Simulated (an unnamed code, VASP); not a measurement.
# BeBr2 (Ibam): VASP beside the unnamed code

Wanted: the spread between two codes on one cell, functional and k mesh. The cell is taken from a series of runs on this material, whose earlier steps may have relaxed, scaled, displaced or heated it; both programs get it as it stands.

Calculated with the unnamed code; plane waves, with VASP 6.6.1 beside it; HSE06.

## Step 1: Set-up

It takes space group Ibam (No. 72, orthorhombic). The conventional cell has a = 5.869 Å, b = 10.793 Å, c = 5.515 Å, α = 90.00°, β = 90.00°, γ = 90.00°. Nearest to Be lie 4 Br at 2.18 Å. Nearest to Br lie 2 Be at 2.18 Å. Farther neighbours and most contacts between anions are not listed.

Structure file:

```
Be Br
1.0
    -2.93437    5.39657    2.75769
     2.93437   -5.39657    2.75769
     2.93437    5.39657   -2.75769
Be Br
2 4
Cartesian
  0.0000 0.0000 1.3788
  0.0000 0.0000 4.1365
  1.1960 1.1964 0.0000
  1.7383 4.2002 2.7577
  1.1960 -1.1964 2.7577
  1.7383 6.5930 0.0000
```

## Step 2: VASP: single point, HSE06

A single point takes one fixed geometry, so differences don't come from the geometry; what else differs is listed under the comparison.

Lines of VASP's logs that name or quote its potential files are left out.

The run reads the wave functions of an earlier VASP run, which isn't shown here.

The input, INCAR:

```
SYSTEM = BeBr2
PREC = Accurate
ENCUT = 400
EDIFF = 1E-06
NELM = 100
ISMEAR = -1
SIGMA = 0.01
LREAL = .FALSE.
ALGO = Normal
LHFCALC = .TRUE.
AEXX = 0.25
GGA = PE
HFSCREEN = 0.208
LASPH = .TRUE.
NBANDS = 22
PRECFOCK = Fast
LORBIT = 11
LWAVE = .FALSE.
LCHARG = .FALSE.
KPAR = 8
ISIF = 2
```

The input, POSCAR:

```
BeBr2
1.0
   -2.9343669257      5.3965664663      2.7576864935
    2.9343669257     -5.3965664663      2.7576864935
    2.9343669257      5.3965664663     -2.7576864935
Be Br
2 4
Direct
    0.2500000000      0.2500000000      0.0000000000
    0.7500000000      0.7500000000      0.0000000000
    0.1108494356      0.2037962965      0.3146457321
    0.8891505644      0.7962037035      0.6853542679
    0.3891505644      0.7037962965      0.0929468609
    0.6108494356      0.2962037035      0.9070531391
```

The input, KPOINTS:

```
Automatic mesh
0
Gamma
5 5 5
0 0 0
```

The projector-augmented-wave data sets are Be and Br (PBE family, release 64).

On the command line:

```console
> mpirun -np 8 vasp_std
```

Numbers of over 12 decimals in the logs are rounded to 6 here.

What it wrote:

```text
[banner, memory and clock lines left out]
running    8 mpi-ranks, on    1 nodes
 distrk:  each k-point on    1 cores,    8 groups
 distr:  one band on    1 cores,    1 groups

 POSCAR found type information on POSCAR BeBr
 POSCAR found :  2 types and       6 ions
|                                                                             |
|           W    W    AA    RRRRR   N    N  II  N    N   GGGG   !!!           |
|           W    W   A  A   R    R  NN   N  II  NN   N  G    G  !!!           |
|           W    W  A    A  R    R  N N  N  II  N N  N  G       !!!           |
|           W WW W  AAAAAA  RRRRR   N  N N  II  N  N N  G  GGG   !            |
|           WW  WW  A    A  R   R   N   NN  II  N   NN  G    G                |
|           W    W  A    A  R    R  N    N  II  N    N   GGGG   !!!           |
|                                                                             |
|     For optimal performance we recommend to set                             |
|       NCORE = 2 up to number-of-cores-per-socket                            |
|     NCORE specifies how many cores store one orbital (NPAR=cpu/NCORE).      |
|     This setting can greatly improve the performance of VASP for DFT.       |
|     The default, NCORE=1 might be grossly inefficient on modern             |
|     multi-core architectures or massively parallel machines. Do your        |
|     Unfortunately you need to use the default for GW and RPA                |
|     calculations (for HF NCORE is supported but not extensively tested      |
|     yet).                                                                   |
|                                                                             |

 LDA part: xc-table for (Slater+PW92), standard interpolation
 found WAVECAR, reading the header
 POSCAR, INCAR and KPOINTS ok, starting setup
 FFT: planning ... GRIDC
 FFT: planning ... GRID_SOFT
 FFT: planning ... GRID
 reading WAVECAR
 the WAVECAR file was read successfully
 initial charge from wavefunction
 entering main loop
       N       E                     dE             d eps       ncg     rms          rms(c)
DAV:   1    -0.236671267500E+02   -0.23667E+02   -0.46744E-01  1392   0.478E+00    0.102E+00
DAV:   2    -0.236695307918E+02   -0.24040E-02   -0.18053E-02  1470   0.714E-01    0.608E-01
DAV:   3    -0.236677371653E+02    0.17936E-02   -0.24836E-03  1512   0.261E-01    0.374E-01
DAV:   4    -0.236674934527E+02    0.24371E-03   -0.85352E-04  1506   0.139E-01    0.224E-01
DAV:   5    -0.236674336657E+02    0.59787E-04   -0.84596E-05  1512   0.502E-02    0.132E-01
DAV:   6    -0.236674066660E+02    0.27000E-04   -0.21376E-05  1482   0.291E-02    0.751E-02
DAV:   7    -0.236673996756E+02    0.69904E-05   -0.95098E-06  1488   0.184E-02    0.425E-02
DAV:   8    -0.236673982739E+02    0.14017E-05   -0.18371E-06  1044   0.895E-03    0.249E-02
DAV:   9    -0.236673981416E+02    0.13228E-06   -0.70094E-07  1050   0.574E-03
   1 F= -.23667398E+02 E0= -.23667398E+02  d E =-.162584E-12
```

Parts of OUTCAR (step 2):

```text
ion  position               nearest neighbor table
   1  0.250  0.250  0.000-   3 2.18   4 2.18   5 2.18   6 2.18
   2  0.750  0.750  0.000-   4 2.18   3 2.18   6 2.18   5 2.18
   3  0.111  0.204  0.315-   1 2.18   2 2.18
   4  0.889  0.796  0.685-   2 2.18   1 2.18
   5  0.389  0.704  0.093-   1 2.18   2 2.18
   6  0.611  0.296  0.907-   2 2.18   1 2.18

  LATTYP: Found a body centered orthorhombic cell.
 ALAT       =     5.5153729870
 B/A-ratio  =     1.0640683532
 C/A-ratio  =     1.9569180467

 Subroutine GETGRP returns: Found  8 space group operations
 (whereof  4 operations were pure point group operations)

The static configuration has the point symmetry C_2h.
 The point group associated with its full space group is D_2h.

 Found     27 irreducible k-points:

   k-points           NKPTS =     27   k-points in BZ     NKDIM =    125   number of bands    NBANDS=     22

   dimension x,y,z NGX =    48 NGY =   48 NGZ =   48
   dimension x,y,z NGXF=    96 NGYF=   96 NGZF=   96

   ENCUT  =  400.0 eV  29.40 Ry    5.42 a.u.  10.98 10.98 10.98*2*pi/ulx,y,z

   NELECT =      32.0000    total number of electrons

 k-points in reciprocal lattice and weights: Automatic mesh
   0.00000000  0.00000000  0.00000000       0.008
   0.20000000  0.00000000  0.00000000       0.032
   0.40000000  0.00000000  0.00000000       0.032
   0.00000000  0.20000000 -0.00000000       0.032
   0.20000000  0.20000000  0.00000000       0.064
   0.40000000  0.20000000 -0.00000000       0.064
  -0.40000000  0.20000000 -0.00000000       0.064
  -0.20000000  0.20000000 -0.00000000       0.032
   0.00000000  0.40000000  0.00000000       0.032
[...]
0.40000000 -0.40000000  0.40000000       0.016
  -0.40000000 -0.40000000  0.40000000       0.016

  exchange ACFDT corr.  =         0.00000000  see jH, gK, PRB 81, 115126

 average (electrostatic) potential at core
       1 -38.0667       2 -38.0667       3 -61.6503       4 -61.6503       5 -61.6503
       6 -61.6503

 E-fermi :  -1.7253

 k-point     1 :       0.0000    0.0000    0.0000
  band No.  band energies     occupation
    ...
     12      -3.6085      2.00000
     13      -2.4293      2.00000
     14      -2.2617      2.00000
     15      -2.2565      2.00000
     16      -2.2226      2.00000
     17       4.5537      0.00000
     18       4.8822      0.00000
     19       6.3647      0.00000
     20       6.5153      0.00000
     21       7.1422      0.00000
    ...

 k-point     2 :       0.2000    0.0000    0.0000
  band No.  band energies     occupation
    ...
     12      -3.3346      2.00000
     13      -2.8495      2.00000
     14      -2.4159      2.00000
     15      -2.2734      2.00000
     16      -2.2651      2.00000
     17       5.1565      0.00000
     18       5.3377      0.00000
     19       5.8626      0.00000
     20       6.4493      0.00000
     21       7.2999      0.00000
    ...

 k-point     3 :       0.4000    0.0000    0.0000
  band No.  band energies     occupation
    ...
     12      -3.1803      2.00000
     13      -2.9399      2.00000
     14      -2.7328      2.00000
     15      -2.2581      2.00000
     16      -2.1774      2.00000
     17       5.4928      0.00000
     18       5.8740      0.00000
     19       6.5293      0.00000
     20       6.7971      0.00000
     21       6.9555      0.00000
    ...

  Total        0.2622399      0.3123938      0.4605161      0.0000000      0.0000000      0.0000000
  in kB        2.4053184      2.8653402      4.2239483      0.0000000      0.0000000      0.0000000
  external PRESSURE =       3.1648690 kB  Pullay stress =       0.0000000 kB

  energy-cutoff  :      400.00
  volume of cell :      174.68
      direct lattice vectors                 reciprocal lattice vectors
    -2.934366926  5.396566466  2.757686494     0.000000000  0.092651504  0.181311400
     2.934366926 -5.396566466  2.757686494     0.170394505  0.000000000  0.181311400
     2.934366926  5.396566466 -2.757686494     0.170394505  0.092651504  0.000000000

 POSITION                                       TOTAL-FORCE (eV/Angst)
 -----------------------------------------------------------------------------------
      0.00000      0.00000      1.37884        -0.000000      0.000000      0.000000
      0.00000      0.00000      4.13653        -0.000000      0.000000      0.000000
      1.19603      1.19641      0.00000        -0.026223     -0.031032      0.000000
      1.73834      4.20015      2.75769         0.026223      0.031032      0.000000
      1.19603     -1.19641      2.75769        -0.026223      0.031032     -0.000000
      1.73834      6.59298      0.00000         0.026223     -0.031032      0.000000
 -----------------------------------------------------------------------------------
    total drift:                                0.000000     -0.000000     -0.000000

  FREE ENERGIE OF THE ION-ELECTRON SYSTEM (eV)
  ---------------------------------------------------
  free  energy   TOTEN  =       -23.6673981416 eV

  energy  without entropy=      -23.6673981416  energy(sigma->0) =      -23.66739814

 total charge
# of ion       s       p       d       tot
------------------------------------------
    1        0.356   0.575   0.000   0.930
    2        0.356   0.575   0.000   0.930
    3        1.605   3.331   0.021   4.957
    4        1.605   3.331   0.021   4.957
    5        1.605   3.331   0.021   4.957
    6        1.605   3.331   0.021   4.957
--------------------------------------------------
tot          7.132  14.473   0.083  21.688

[... 3 further parts left out ...]
```

The run ends at a pressure of 0.32 GPa, with forces up to 0.041 eV/Å.

(Continued in part 2 of 2.)

[Lines on the potential files, build, host, timing and source positions are cut from VASP's logs without a mark.]

[Logs are printed without paths, hosts, clocks, repeated set-up lines and the standing remarks that a program may print on its own settings, such as how far it seeks lower states.]

[Hosts, paths, dates, database ids (printed as entryN), source tags and the programs' standing remarks are cut or masked in the printed files.]

[VASP runs that did not converge can be left out without a line of their own.]
